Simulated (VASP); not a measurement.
# MnO2: structure and properties in VASP, part 4 of 8

Wanted: the relaxed cell of MnO2 and its properties. The start is a computed cell from the Materials Project.

VASP 6.6.1, plane waves and PAW; the level of theory is named at each step.

Still holding for the runs below: The magnetic state follows from one typed start and may not be the lowest. Experiment finds antiferromagnetic order in this phase (below 92.7 K, arxiv:2401.02109), so this ferromagnetic run describes another state. The k-mesh is coarse for a metal.

So far. Step 3 (Second relaxation): It ends with a largest force of 0.008 eV/Å and a pressure of 0.10 GPa. The volume moved by under 0.01 %: the run met its threshold at the first step. Step 4 (Single point with fields (PBE + U)): In this run the pressure is 0.10 GPa, small enough to go on.

## 5. Band structure (PBE + U)

Level of this step: PBE, DFT+U (Mn d 1 eV), spin-polarised from a ferromagnetic start; plane waves and PAW (Mn_pv, O) (VASP).

Levels along the symmetry lines show where the bands peak and cross; KPOINTS_OPT computes them in the converged potential.

INCAR reads:

```
SYSTEM = MnO2
PREC = Accurate
ENCUT = 520
EDIFF = 1E-06
NELM = 100
ISMEAR = 0
SIGMA = 0.05
LREAL = .FALSE.
ALGO = Normal
GGA = PE
NBANDS = 44
ISPIN = 2
MAGMOM = 2.799 2.799 0.054 0.054 0.054 0.054
LDAU = .TRUE.
LDAUTYPE = 2
LDAUL = 2 -1
LDAUU = 1 0
LDAUJ = 0 0
LDAUPRINT = 1
LASPH = .TRUE.
LMAXMIX = 4
LORBIT = 11
LWAVE = .FALSE.
LCHARG = .FALSE.
KPAR = 2
```

POSCAR reads:

```
MnO2
1.0
    4.4515689296      0.0000000000      0.0000000000
    0.0000000000      4.4515689296      0.0000000000
    0.0000000000      0.0000000000      2.8954388431
Mn O
2 4
Direct
    0.5000000000      0.5000000000      0.5000000000
    0.0000000000      0.0000000000      0.0000000000
    0.8055697410      0.1944302590      0.5000000000
    0.6944302590      0.6944302590      0.0000000000
    0.1944302590      0.8055697410      0.5000000000
    0.3055697410      0.3055697410      0.0000000000
```

KPOINTS reads:

```
Automatic mesh
0
Gamma
5 5 7
0 0 0
```

KPOINTS_OPT reads:

```
Line mode
16
Line-mode
Reciprocal
  0.00000000   0.00000000   0.00000000 GAMMA
  0.00000000   0.50000000   0.00000000 X

  0.00000000   0.50000000   0.00000000 X
  0.50000000   0.50000000   0.00000000 M

  0.50000000   0.50000000   0.00000000 M
  0.00000000   0.00000000   0.00000000 GAMMA

  0.00000000   0.00000000   0.00000000 GAMMA
  0.00000000   0.00000000   0.50000000 Z

  0.00000000   0.00000000   0.50000000 Z
  0.00000000   0.50000000   0.50000000 R

  0.00000000   0.50000000   0.50000000 R
  0.50000000   0.50000000   0.50000000 A

  0.50000000   0.50000000   0.50000000 A
  0.00000000   0.00000000   0.50000000 Z

  0.00000000   0.50000000   0.00000000 X
  0.00000000   0.50000000   0.50000000 R

  0.50000000   0.50000000   0.00000000 M
  0.50000000   0.50000000   0.50000000 A
```

The projector-augmented-wave data sets are Mn_pv and O (PBE family, release 64).

Launch:

```
$ mpirun -np 2 vasp_std
```

The log of the run:

```text
[... set-up lines as in an earlier step ...]
 entering main loop
       N       E                     dE             d eps       ncg     rms          rms(c)
DAV:   1     0.608410650957E+03    0.60841E+03   -0.25929E+04  4288   0.135E+03
DAV:   2    -0.421832470153E+01   -0.61263E+03   -0.55453E+03  4312   0.419E+02
DAV:   3    -0.612593379346E+02   -0.57041E+02   -0.55588E+02  4776   0.139E+02
DAV:   4    -0.622135826747E+02   -0.95424E+00   -0.95213E+00  4728   0.186E+01
DAV:   5    -0.622210875229E+02   -0.75048E-02   -0.75043E-02  4520   0.169E+00    0.424E+01
DAV:   6    -0.565926953396E+02    0.56284E+01   -0.59458E+01  5024   0.817E+01    0.565E+01
DAV:   7    -0.489697530282E+02    0.76229E+01   -0.52889E+01  4492   0.817E+01    0.202E+01
DAV:   8    -0.465253923513E+02    0.24444E+01   -0.36001E+00  4656   0.191E+01    0.754E+00
DAV:   9    -0.462744519718E+02    0.25094E+00   -0.77366E-01  5264   0.857E+00    0.360E+00
DAV:  10    -0.462792423800E+02   -0.47904E-02   -0.18903E-01  4544   0.238E+00    0.164E+00
DAV:  11    -0.462773472467E+02    0.18951E-02   -0.12040E-02  4596   0.907E-01    0.741E-01
DAV:  12    -0.462779963359E+02   -0.64909E-03   -0.15831E-03  4536   0.283E-01    0.241E-01
DAV:  13    -0.462776184044E+02    0.37793E-03   -0.53793E-04  4628   0.287E-01    0.975E-02
DAV:  14    -0.462776338052E+02   -0.15401E-04   -0.19196E-04  4592   0.123E-01    0.273E-02
DAV:  15    -0.462776464798E+02   -0.12675E-04   -0.26711E-05  4476   0.318E-02    0.234E-02
DAV:  16    -0.462776446647E+02    0.18151E-05   -0.59501E-06  4264   0.232E-02    0.115E-02
DAV:  17    -0.462776444780E+02    0.18665E-06   -0.15367E-06  3204   0.148E-02
   1 F= -.46277644E+02 E0= -.46277471E+02  d E =-.347445E-03  mag=     6.0022
 Start KPOINTS_OPT (optional k-point list driver)
k-point batch [1-24\144]
       N       E                     dE             ncg
DAV:   1     0.618990602349E+03   -0.14210E+05     4256
DAV:   2    -0.129590098091E+05   -0.13578E+05     4288
DAV:   3    -0.141584810575E+05   -0.11995E+04     4904
DAV:   4    -0.141806036610E+05   -0.22123E+02     4844
DAV:   5    -0.141808205157E+05   -0.21685E+00     4748
DAV:   6    -0.141808263300E+05   -0.58143E-02     4792
DAV:   7    -0.141808265445E+05   -0.21458E-03     4796
DAV:   8    -0.141808265530E+05   -0.84759E-05     4208
DAV:   9    -0.141808265533E+05   -0.33944E-06     2812
[...]
k-point batch [121-144\144]
       N       E                     dE             ncg
DAV:   1     0.420035123799E+03   -0.41770E+05     4240
DAV:   2    -0.130191768690E+05   -0.13439E+05     4268
DAV:   3    -0.142085722981E+05   -0.11894E+04     4864
DAV:   4    -0.142304375982E+05   -0.21865E+02     4764
DAV:   5    -0.142306425346E+05   -0.20494E+00     4596
DAV:   6    -0.142306476739E+05   -0.51393E-02     4572
DAV:   7    -0.142306478538E+05   -0.17982E-03     4760
DAV:   8    -0.142306478604E+05   -0.66772E-05     3976
DAV:   9    -0.142306478607E+05   -0.25726E-06     2512
```

It took 6.2 min on 2 MPI ranks of AMD EPYC 7R43, shared host; peak memory 0.56 GiB.

From OUTCAR (step 5):

```text
   k-points           NKPTS =     24   k-points in BZ     NKDIM =     24   number of bands    NBANDS=     44

   NELECT =      50.0000    total number of electrons

atom =   1  type =  1  l = 2

 onsite density matrix

spin component  1

spin component  2

 occupancies and eigenvectors

  o =  0.0884  v =  0.0000  0.0000  0.0000  0.0000  0.0000 -0.5344  0.0000  0.8452  0.0000 -0.0000      0.0000  0.0000  0.0000  0.0000  0.0000  0.0000  0.0000  0.0000  0.0000  0.0000
  o =  0.1451  v =  0.0000  0.0000  0.0000  0.0000  0.0000  0.0000  0.7071  0.0000 -0.7071  0.0000      0.0000  0.0000  0.0000  0.0000  0.0000  0.0000  0.0000  0.0000  0.0000  0.0000
  o =  0.1550  v =  0.0000  0.0000  0.0000  0.0000  0.0000 -0.0000 -0.0000  0.0000  0.0000  1.0000      0.0000  0.0000  0.0000  0.0000  0.0000  0.0000  0.0000  0.0000  0.0000  0.0000
  o =  0.3179  v =  0.0000  0.0000  0.0000  0.0000  0.0000 -0.8452  0.0000 -0.5344  0.0000 -0.0000      0.0000  0.0000  0.0000  0.0000  0.0000  0.0000  0.0000  0.0000  0.0000  0.0000
  o =  0.3563  v =  0.0000  0.0000  0.0000  0.0000  0.0000  0.0000 -0.7071  0.0000 -0.7071 -0.0000      0.0000  0.0000  0.0000  0.0000  0.0000  0.0000  0.0000  0.0000  0.0000  0.0000
  o =  0.4748  v =  0.0000  0.7071 -0.0000  0.7071 -0.0000  0.0000  0.0000  0.0000  0.0000  0.0000      0.0000  0.0000  0.0000  0.0000  0.0000  0.0000  0.0000  0.0000  0.0000  0.0000
  o =  0.4883  v = -0.8620  0.0000 -0.5069  0.0000  0.0000  0.0000  0.0000  0.0000  0.0000  0.0000      0.0000  0.0000  0.0000  0.0000  0.0000  0.0000  0.0000  0.0000  0.0000  0.0000
  o =  0.9390  v = -0.5069  0.0000  0.8620  0.0000 -0.0000  0.0000  0.0000  0.0000  0.0000  0.0000      0.0000  0.0000  0.0000  0.0000  0.0000  0.0000  0.0000  0.0000  0.0000  0.0000
  o =  0.9518  v =  0.0000  0.7071 -0.0000 -0.7071 -0.0000  0.0000  0.0000  0.0000  0.0000  0.0000      0.0000  0.0000  0.0000  0.0000  0.0000  0.0000  0.0000  0.0000  0.0000  0.0000
  o =  0.9634  v =  0.0000 -0.0000 -0.0000  0.0000 -1.0000  0.0000  0.0000  0.0000  0.0000  0.0000      0.0000  0.0000  0.0000  0.0000  0.0000  0.0000  0.0000  0.0000  0.0000  0.0000

atom =   2  type =  1  l = 2

 onsite density matrix

spin component  1

spin component  2

 occupancies and eigenvectors

  o =  0.0884  v =  0.0000  0.0000  0.0000  0.0000  0.0000 -0.5344 -0.0000 -0.8452  0.0000 -0.0000      0.0000  0.0000  0.0000  0.0000  0.0000  0.0000  0.0000  0.0000  0.0000  0.0000
  o =  0.1451  v =  0.0000  0.0000  0.0000  0.0000  0.0000  0.0000 -0.7071  0.0000 -0.7071  0.0000      0.0000  0.0000  0.0000  0.0000  0.0000  0.0000  0.0000  0.0000  0.0000  0.0000
  o =  0.1550  v =  0.0000  0.0000  0.0000  0.0000  0.0000 -0.0000  0.0000 -0.0000  0.0000  1.0000      0.0000  0.0000  0.0000  0.0000  0.0000  0.0000  0.0000  0.0000  0.0000  0.0000
  o =  0.3179  v =  0.0000  0.0000  0.0000  0.0000  0.0000 -0.8452 -0.0000  0.5344  0.0000 -0.0000      0.0000  0.0000  0.0000  0.0000  0.0000  0.0000  0.0000  0.0000  0.0000  0.0000
  o =  0.3563  v =  0.0000  0.0000  0.0000  0.0000  0.0000  0.0000  0.7071  0.0000 -0.7071 -0.0000      0.0000  0.0000  0.0000  0.0000  0.0000  0.0000  0.0000  0.0000  0.0000  0.0000
  o =  0.4748  v =  0.0000 -0.7071  0.0000  0.7071  0.0000  0.0000  0.0000  0.0000  0.0000  0.0000      0.0000  0.0000  0.0000  0.0000  0.0000  0.0000  0.0000  0.0000  0.0000  0.0000
  o =  0.4883  v = -0.8620  0.0000  0.5069  0.0000 -0.0000  0.0000  0.0000  0.0000  0.0000  0.0000      0.0000  0.0000  0.0000  0.0000  0.0000  0.0000  0.0000  0.0000  0.0000  0.0000
  o =  0.9390  v = -0.5069  0.0000 -0.8620  0.0000  0.0000  0.0000  0.0000  0.0000  0.0000  0.0000      0.0000  0.0000  0.0000  0.0000  0.0000  0.0000  0.0000  0.0000  0.0000  0.0000
  o =  0.9518  v =  0.0000 -0.7071  0.0000 -0.7071  0.0000  0.0000  0.0000  0.0000  0.0000  0.0000      0.0000  0.0000  0.0000  0.0000  0.0000  0.0000  0.0000  0.0000  0.0000  0.0000
  o =  0.9634  v =  0.0000 -0.0000 -0.0000  0.0000 -1.0000  0.0000  0.0000  0.0000  0.0000  0.0000      0.0000  0.0000  0.0000  0.0000  0.0000  0.0000  0.0000  0.0000  0.0000  0.0000

 E-fermi :   4.7653

 spin component 1
 k-point     1 :       0.0000    0.0000    0.0000
  band No.  band energies     occupation
    ...
     25       3.9139      1.00000
     26       3.9139      1.00000
     27       4.4333      1.00000
     28       4.4606      1.00000
     29       4.6188      0.99998
     30       7.6154      0.00000
     31       7.6154      0.00000
     32       8.2033      0.00000
     33      12.4391      0.00000
     34      15.9181      0.00000
    ...

 k-point     2 :       0.2000    0.0000    0.0000
  band No.  band energies     occupation
    ...
     24       3.4835      1.00000
     25       3.5461      1.00000
     26       3.6928      1.00000
     27       4.3231      1.00000
     28       4.3452      1.00000
     29       5.4128      0.00000
     30       7.5316      0.00000
     31       7.5602      0.00000
     32       8.0349      0.00000
     33      12.9805      0.00000
    ...

  Total        0.0600229      0.0600229      0.0402505      0.0000000      0.0000000      0.0000000
  in kB        1.6760498      1.6760498      1.1239353      0.0000000      0.0000000      0.0000000
  external PRESSURE =       1.4920116 kB  Pullay stress =       0.0000000 kB

 POSITION                                       TOTAL-FORCE (eV/Angst)
 -----------------------------------------------------------------------------------
      2.22578      2.22578      1.44772         0.000000      0.000000      0.000000
      0.00000      0.00000      0.00000         0.000000      0.000000      0.000000
      3.58605      0.86552      1.44772        -0.005533      0.005533      0.000000
      3.09130      3.09130      0.00000         0.005533      0.005533      0.000000
      0.86552      3.58605      1.44772         0.005533     -0.005533     -0.000000
      1.36026      1.36026      0.00000        -0.005533     -0.005533     -0.000000
 -----------------------------------------------------------------------------------
    total drift:                                0.000000      0.000000      0.000000

  FREE ENERGIE OF THE ION-ELECTRON SYSTEM (eV)
  ---------------------------------------------------
  free  energy   TOTEN  =       -46.2776444780 eV

  energy  without entropy=      -46.2772970330  energy(sigma->0) =      -46.27747076

[... 13 parts as in an earlier step ...]

[... 13 further parts left out ...]
```

Numbers from this step:

```
bands        : 44
Fermi energy : 4.765 eV
pressure     : 0.1492 GPa
```

Spin up. The electronic bands at the labelled points (eV, zero at the Fermi level; # counts the bands kept):

```tsv
point	#15	#16	#17	#18	#19	#20	#21	#22
Γ	-0.85	-0.85	-0.33	-0.30	-0.15	2.85	2.85	3.44
0.47 of the way	-1.20	-1.13	-0.48	-0.45	0.83	2.74	2.78	3.20
X	-1.38	-1.38	-0.68	-0.68	2.28	2.28	2.65	2.65
0.47 of the way	-1.66	-1.66	-0.26	-0.26	1.93	1.93	2.73	2.73
M	-1.73	-1.73	0.00	0.00	1.46	1.46	2.82	2.82
0.47 of the way	-1.26	-1.20	-0.39	-0.15	1.06	2.65	2.72	2.83
Γ	-0.85	-0.85	-0.33	-0.30	-0.15	2.85	2.85	3.44
0.47 of the way	-0.85	-0.54	-0.49	-0.49	0.60	2.10	2.10	2.70
Z	-1.09	-1.09	-0.15	-0.15	1.36	1.36	1.84	1.84
0.47 of the way	-1.25	-1.25	-0.11	-0.11	0.68	0.68	2.70	2.70
R	-1.54	-1.54	-0.07	-0.07	0.29	0.29	3.32	3.32
0.53 of the way	-1.27	-1.27	-0.25	-0.25	0.87	0.87	2.89	2.89
A	-0.86	-0.86	-0.59	-0.59	1.86	1.86	2.00	2.00
0.47 of the way	-1.44	-1.00	-0.41	-0.04	0.26	1.83	1.85	3.27
Z	-1.09	-1.09	-0.15	-0.15	1.36	1.36	1.84	1.84
jump to X	-1.38	-1.38	-0.68	-0.68	2.28	2.28	2.65	2.65
0.47 of the way	-1.04	-1.04	-0.62	-0.62	1.21	1.21	2.89	2.89
R	-1.54	-1.54	-0.07	-0.07	0.29	0.29	3.32	3.32
jump to M	-1.73	-1.73	0.00	0.00	1.46	1.46	2.82	2.82
0.47 of the way	-1.45	-1.45	-0.34	-0.34	1.87	1.87	2.22	2.22
A	-0.86	-0.86	-0.59	-0.59	1.86	1.86	2.00	2.00
```

Of the projections kept (Mn, O), the largest for each band there; the rest of the weight can lie on other orbitals:

```tsv
point	#15	#16	#17	#18	#19	#20	#21	#22
Γ	O 0.99	O 0.99	Mn 0.72	O 0.98	Mn 0.90	Mn 0.56	Mn 0.56	Mn 0.61
X	O 0.55	O 0.55	O 0.55	O 0.55	Mn 0.58	Mn 0.58	Mn 0.55	Mn 0.55
M	O 0.93	O 0.93	O 0.60	O 0.60	Mn 0.75	Mn 0.75	Mn 0.56	Mn 0.56
Γ	O 0.99	O 0.99	Mn 0.72	O 0.98	Mn 0.90	Mn 0.56	Mn 0.56	Mn 0.61
Z	O 0.53	O 0.53	O 0.55	O 0.55	Mn 0.74	Mn 0.74	Mn 0.67	Mn 0.67
R	O 0.99	O 0.99	O 0.51	O 0.51	Mn 0.85	Mn 0.85	Mn 0.55	Mn 0.55
```

Spin down. Electronic bands along the path, in eV, zero at the Fermi level; v1 is the highest filled band, c1 the lowest empty one:

```tsv
point	v4	v3	v2	v1	c1	c2	c3	c4
Γ	-1.36	-0.63	-0.63	-0.03	0.71	0.98	1.13	1.13
0.47 of the way	-1.73	-1.60	-0.98	-0.25	0.97	1.32	1.37	1.43
X	-2.47	-2.47	-0.86	-0.86	1.35	1.35	1.68	1.68
0.47 of the way	-2.34	-2.34	-1.24	-1.24	1.13	1.13	1.43	1.43
M	-2.19	-2.19	-1.58	-1.58	0.71	0.71	1.14	1.14
0.47 of the way	-1.99	-1.95	-1.50	-0.60	0.75	1.13	1.39	1.68
Γ	-1.36	-0.63	-0.63	-0.03	0.71	0.98	1.13	1.13
0.47 of the way	-2.73	-1.79	-1.79	-0.44	1.13	1.14	1.50	1.92
Z	-2.58	-2.58	-2.00	-2.00	1.68	1.68	1.89	1.89
0.47 of the way	-2.29	-2.29	-1.93	-1.93	1.48	1.48	1.69	1.69
R	-2.49	-2.49	-1.19	-1.19	0.87	0.87	1.69	1.69
0.53 of the way	-1.83	-1.83	-1.14	-1.14	1.16	1.16	1.73	1.73
A	-1.42	-1.42	-1.13	-1.13	1.58	1.58	1.75	1.75
0.47 of the way	-1.96	-1.95	-1.86	-1.26	1.04	1.67	1.72	1.74
Z	-2.58	-2.58	-2.00	-2.00	1.68	1.68	1.89	1.89
jump to X	-2.47	-2.47	-0.86	-0.86	1.35	1.35	1.68	1.68
0.47 of the way	-2.57	-2.57	-1.03	-1.03	1.46	1.46	1.93	1.93
R	-2.49	-2.49	-1.19	-1.19	0.87	0.87	1.69	1.69
jump to M	-2.19	-2.19	-1.58	-1.58	0.71	0.71	1.14	1.14
0.47 of the way	-2.12	-2.12	-2.00	-2.00	1.31	1.31	1.62	1.62
A	-1.42	-1.42	-1.13	-1.13	1.58	1.58	1.75	1.75
```

Of the projections kept (Mn, O), the largest for each band there; the rest of the weight can lie on other orbitals:

```tsv
point	v4	v3	v2	v1	c1	c2	c3	c4
Γ	O 0.94	O 0.99	O 0.99	O 0.89	Mn 1.00	Mn 0.95	Mn 1.00	Mn 1.00
X	O 0.81	O 0.81	O 0.95	O 0.95	Mn 0.92	Mn 0.92	Mn 0.92	Mn 0.92
M	O 0.91	O 0.91	O 0.95	O 0.95	Mn 0.99	Mn 0.99	Mn 1.00	Mn 1.00
Γ	O 0.94	O 0.99	O 0.99	O 0.89	Mn 1.00	Mn 0.95	Mn 1.00	Mn 1.00
Z	O 0.79	O 0.79	O 0.80	O 0.80	Mn 0.98	Mn 0.98	Mn 0.84	Mn 0.84
R	O 0.67	O 0.67	O 1.00	O 1.00	Mn 0.99	Mn 0.99	Mn 0.99	Mn 0.99
```

There is no gap at this level; the bands overlap by 0.14 eV.

(Part 4 of 8 ends here.)

[Lines on the potential files, build, host, timing and source positions are cut from VASP's logs without a mark.]

[Logs are printed without paths, hosts, clocks, repeated set-up lines and the standing remarks that a program may print on its own settings, such as how far it seeks lower states.]

[Hosts, paths, dates, database ids (printed as entryN), source tags and the programs' standing remarks are cut or masked in the printed files.]

[A measured line is paired with the nearest computed mode of its activity, which favours agreement.]

[In band tables of VASP the shares of atoms and orbitals are scaled to a sum of 1 inside the atoms' spheres.]
